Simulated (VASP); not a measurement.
# Lu3Al (Fm-3m) in VASP: relaxation of cell and atoms with PBE

Aim: the relaxation of cell and atoms of Lu3Al with PBE.

Program: VASP 6.6.1. These are calculated values, not measurements. Logs are shortened: lines on timing, memory, paths and dates and some standing lists are left out, and cuts for length are marked.

## 1. The cell of the first run

The structure is cubic, space group Fm-3m (No. 225). Conventional cell: a = 7.237 Å, b = 7.237 Å, c = 7.237 Å, α = 90.00°, β = 90.00°, γ = 90.00°. Within 4.1 Å of Lu (site symmetry m-3m) lie 8 Lu at 3.13 Å and 6 Al at 3.62 Å. Within 4.1 Å of Lu (site symmetry -43m) lie 10 Lu at 3.13 to 3.62 Å and 4 Al at 3.13 Å. Within 4.1 Å of Al (site symmetry m-3m) lie 14 Lu at 3.13 to 3.62 Å.

The cell was generated, and may not be a known phase.

## 2. Relaxation of cell and atoms, PBE

File INCAR:

```
SYSTEM = Lu3Al
ALGO = Normal
EDIFF = 1E-6
EDIFFG = -0.01
ENCUT = 600
GGA = PE
IBRION = 2
ISIF = 3
ISMEAR = 0
LASPH = .TRUE.
LCHARG = .FALSE.
LREAL = .FALSE.
LWAVE = .FALSE.
NELM = 100
NSW = 100
PREC = Accurate
SIGMA = 0.1
```

File KPOINTS:

```
k-points
0
G
  12 12 12
  0 0 0
```

File POSCAR:

```
Lu3Al
1.0
    0.0000000000      3.6185385800      3.6185385800
    3.6185385800      0.0000000000      3.6185385800
    3.6185385800      3.6185385800      0.0000000000
Lu Al
3 1
Direct
    0.0000000000      0.0000000000      0.0000000000
    0.7500000000      0.7500000000      0.7500000000
    0.2500000000      0.2500000000      0.2500000000
    0.5000000000      0.5000000000      0.5000000000
```

Potentials or basis: VASP PAW PBE potentials, release 64 (Lu, Al).

Started as:

```
cat potpaw_PBE.64/Lu/POTCAR potpaw_PBE.64/Al/POTCAR > POTCAR
mpirun -np 1 vasp_std > vasp.out
```

OUTCAR:

```text
SYSTEM = Lu3Al
   EDIFF = 1E-6
   EDIFFG = -0.01
   ENCUT = 600
   GGA = PE
   IBRION = 2
   ISIF = 3
   ISMEAR = 0
   LASPH = .TRUE.
   LREAL = .FALSE.
   NELM = 100
   NSW = 100
   PREC = Accurate

 ion  position               nearest neighbor table
   1  0.000  0.000  0.000-   2 3.13   3 3.13   2 3.13   2 3.13   2 3.13   3 3.13   3 3.13   3 3.13

   2  0.750  0.750  0.750-   1 3.13   4 3.13   4 3.13   4 3.13   4 3.13   1 3.13   1 3.13   1 3.13
                             3 3.62   3 3.62   3 3.62   3 3.62   3 3.62   3 3.62
   3  0.250  0.250  0.250-   1 3.13   4 3.13   1 3.13   1 3.13   1 3.13   4 3.13   4 3.13   4 3.13
                             2 3.62   2 3.62   2 3.62   2 3.62   2 3.62   2 3.62
   4  0.500  0.500  0.500-   2 3.13   3 3.13   3 3.13   3 3.13   3 3.13   2 3.13   2 3.13   2 3.13

  LATTYP: Found a face centered cubic cell.
 ALAT       =     7.2370771600

  Lattice vectors:

 A1 = (   0.0000000000,   3.6185385800,   3.6185385800)
 A2 = (   3.6185385800,   0.0000000000,   3.6185385800)
 A3 = (   3.6185385800,   3.6185385800,   0.0000000000)

Analysis of symmetry for initial positions (statically):
=====================================================================
 Subroutine PRICEL returns:
 Original cell was already a primitive cell.

 Routine SETGRP: Setting up the symmetry group for a
 face centered cubic supercell.

 Subroutine GETGRP returns: Found 48 space group operations
 (whereof 48 operations were pure point group operations)
 out of a pool of 48 trial point group operations.

The static configuration has the point symmetry O_h .

Analysis of symmetry for dynamics (positions and initial velocities):
=====================================================================
 Subroutine PRICEL returns:
 Original cell was already a primitive cell.

 Routine SETGRP: Setting up the symmetry group for a
 face centered cubic supercell.

 Subroutine GETGRP returns: Found 48 space group operations
 (whereof 48 operations were pure point group operations)
 out of a pool of 48 trial point group operations.

The dynamic configuration has the point symmetry O_h .

 Subroutine INISYM returns: Found 48 space group operations
 (whereof 48 operations are pure point group operations),
 and found     1 'primitive' translations

----------------------------------------------------------------------------------------

                                     Primitive cell

  volume of cell :      94.7610

  direct lattice vectors                    reciprocal lattice vectors
     0.000000000  3.618538580  3.618538580    -0.138177330  0.138177330  0.138177330
     3.618538580  0.000000000  3.618538580     0.138177330 -0.138177330  0.138177330
     3.618538580  3.618538580  0.000000000     0.138177330  0.138177330 -0.138177330

[... 75 lines left out ...]
   NGX,Y,Z   is equivalent  to a cutoff of  13.64, 13.64, 13.64 a.u.
   NGXF,Y,Z  is equivalent  to a cutoff of  27.29, 27.29, 27.29 a.u.
 SYSTEM =  Lu3Al
   PREC   = accura    normal or accurate (medium, high low for compatibility)
   ISTART =      0    job   : 0-new  1-cont  2-samecut
   ICHARG =      2    charge: 1-file 2-atom 10-const
   ISPIN  =      1    spin polarized calculation?
   LNONCOLLINEAR =      F non collinear calculations
   LSORBIT =      F    spin-orbit coupling
   LASPH  =      T    aspherical Exc in radial PAW
   ENCUT  =  600.0 eV  44.10 Ry    6.64 a.u.  10.22 10.22 10.22*2*pi/ulx,y,z
   NELM   =    100;   NELMIN=  2; NELMDL= -5     # of ELM steps
   EDIFF  = 0.1E-05   stopping-criterion for ELM
   LREAL  =      F    real-space projection
   EDIFFG = -.1E-01   stopping-criterion for IOM
   NSW    =    100    number of steps for IOM
   IBRION =      2    ionic relax: 0-MD 1-quasi-New 2-CG
   NFREE  =      1    steps in history (QN), initial steepest desc. (CG)
   ISIF   =      3    stress and relaxation
   ISYM   =      2    0-nonsym 1-usesym 2-fastsym
   POTIM  = 0.5000    time-step for ionic-motion
   TEBEG  =    0.0;   TEEND  =   0.0 temperature during run
   PSTRESS=    0.0 pullay stress
   NELECT =      78.0000    total number of electrons
   NUPDOWN=      -1.0000    fix difference up-down
   EMIN   =  10.00;   EMAX   =-10.00  energy-range for DOS
   EFERMI =   0.00;   METHOD = LEGACY
   ISMEAR =     0;   SIGMA  =   0.10  broadening in eV -4-tet -1-fermi 0-gaus
   EFERMI_NEDOS =   21; number of points for ismear=-14 and -15
   IALGO  =     38    algorithm
   IMIX   =      4    mixing-type and parameters
     AMIX     =   0.40;   BMIX     =  1.00
     AMIX_MAG =   1.60;   BMIX_MAG =  1.00
  volume/ion in A,a.u.               =      23.69       159.87
  Fermi-wavevector in a.u.,A,eV,Ry     =   1.534251  2.899315 32.027121  2.353927
  Thomas-Fermi vector in A             =   2.641205
   LORBIT       =      0    0 simple, 1 ext, 2 COOP (PROOUT), +10 PAW based schemes
   GGA     = PE    functional components
   LHFCALC =     F    Hartree Fock is set to
   AEXX    =    0.0000 exact exchange contribution
   IVDW    =     0    specifies the selected vdW correction
   LEPSILON=     F    determine dielectric tensor
   LRPA    =     F    only Hartree local field effects (RPA)
 conjugate gradient relaxation of ions
 non-spin polarized calculation
 Gauss-broadening in eV      SIGMA  =   0.10
  energy-cutoff  :      600.00
  volume of cell :       94.76
 maximum number of plane-waves:      3178
 NGX is ok and might be reduce to    42
   NGX = 21   NGY = 21   NGZ = 21

--------------------------------------- Ionic step        1  -------------------------------------------

 number of electron      78.0000016 magnetization

 Free energy of the ion-electron system (eV)
  ---------------------------------------------------
  ext. energy  EPLUGINS =         0.00000000
  ---------------------------------------------------
  free energy    TOTEN  =       -17.46952741 eV

  energy without entropy =      -17.44014297  energy(sigma->0) =      -17.45483519

 E-fermi :   3.6950     XC(G=0): -11.0379

 val. band max:        3.6929233778   @ k =  -0.1667   0.2500   0.0833
 cond. band min:       3.6961801784   @ k =   0.5000   0.1667   0.0833
 fundamental gap:      0.0032568006
 Fermi energy:         3.6950184350

 k-point     1 :       0.0000    0.0000    0.0000
  band No.  band energies     occupation
      1     -52.7567      2.00000
      2     -52.4658      2.00000
      3     -52.4588      2.00000
      4     -23.5675      2.00000
      5     -23.5675      2.00000
      6     -23.5675      2.00000
[... 1242 lines left out ...]
--------------------------------------- Ionic step        3  -------------------------------------------

 number of electron      77.9999991 magnetization

 Free energy of the ion-electron system (eV)
  ---------------------------------------------------
  ext. energy  EPLUGINS =         0.00000000
  ---------------------------------------------------
  free energy    TOTEN  =       -17.53241102 eV

  energy without entropy =      -17.50356639  energy(sigma->0) =      -17.51798871

 E-fermi :   3.4100     XC(G=0): -10.7590

 val. band max:        3.3973858305   @ k =  -0.1667   0.2500   0.0833
 cond. band min:       3.4107565233   @ k =   0.4167   0.1667   0.0833
 fundamental gap:      0.0133706927
 Fermi energy:         3.4099593452

 k-point     1 :       0.0000    0.0000    0.0000
  band No.  band energies     occupation
      1     -53.1539      2.00000
      2     -52.9048      2.00000
      3     -52.8993      2.00000
      4     -23.9298      2.00000
      5     -23.9298      2.00000
      6     -23.9298      2.00000
[... 1198 lines left out ...]
  FREE ENERGIE OF THE ION-ELECTRON SYSTEM (eV)
  ---------------------------------------------------
  free  energy   TOTEN  =       -17.5324110218 eV

  energy  without entropy=      -17.5035663938  energy(sigma->0) =      -17.51798871

 reached required accuracy - stopping structural energy minimisation
```

Run time: 27 min. Hardware: 1 thread of Intel Xeon Platinum 8488C (Sapphire Rapids), shared host; peak memory 0.49 GiB.

Results:

```yaml
Free_energy: -17.5324 eV
Relaxed_volume: 25.13 Å³/atom
Relaxed_cell: a = 5.219 Å, b = 5.219 Å, c = 5.219 Å, α = 60.00°, β = 60.00°, γ = 60.00°
Space_group_after_relaxing_to_0.1_Å: Fm-3m (No. 225)
Energy_gained_by_relaxing: 15.7 meV/atom
Ionic_steps: 3
Pressure_after_relaxing: 0.0 GPa
Band_gap_on_the_k_mesh: zero (bands 39 and 40 overlap by 0.93 eV)
```

Step by step:
| step | energy change (eV) | largest force (eV/Å) | pressure (GPa) | volume (Å³) |
| --- | --- | --- | --- | --- |
| 1 | 0.0000 | 0.0000 | 3.57 | 94.76 |
| 2 | -0.0584 | 0.0000 | -0.97 | 102.18 |
| 3 | -0.0629 | 0.0000 | 0.00 | 100.52 |

Final structure:
```yaml
crystal:
  lattice:
    - [0.00000, 3.69040, 3.69040]
    - [3.69040, 0.00000, 3.69040]
    - [3.69040, 3.69040, 0.00000]
  atoms:
    - { symbol: Lu, position: [0.00000, 0.00000, 0.00000] }
    - { symbol: Lu, position: [0.75000, 0.75000, 0.75000] }
    - { symbol: Lu, position: [0.25000, 0.25000, 0.25000] }
    - { symbol: Al, position: [0.50000, 0.50000, 0.50000] }
```

Levels at points of the mesh, in eV from the Fermi level:
| k point | band 37 | band 38 | band 39 | band 40 | band 41 | band 42 |
| --- | --- | --- | --- | --- | --- | --- |
| (0.00, 0.00, 0.00) | -1.49 | -1.31 | -1.31 | 0.40 | 0.40 | 0.40 |
| (0.50, 0.00, 0.00) | -1.71 | -0.37 | 0.22 | 0.22 | 0.27 | 0.36 |
| (0.50, 0.50, 0.00) | -2.24 | -0.74 | -0.74 | 0.53 | 0.56 | 0.56 |

Caveat: spin-orbit coupling is left out, which moves the levels of the heavy elements.
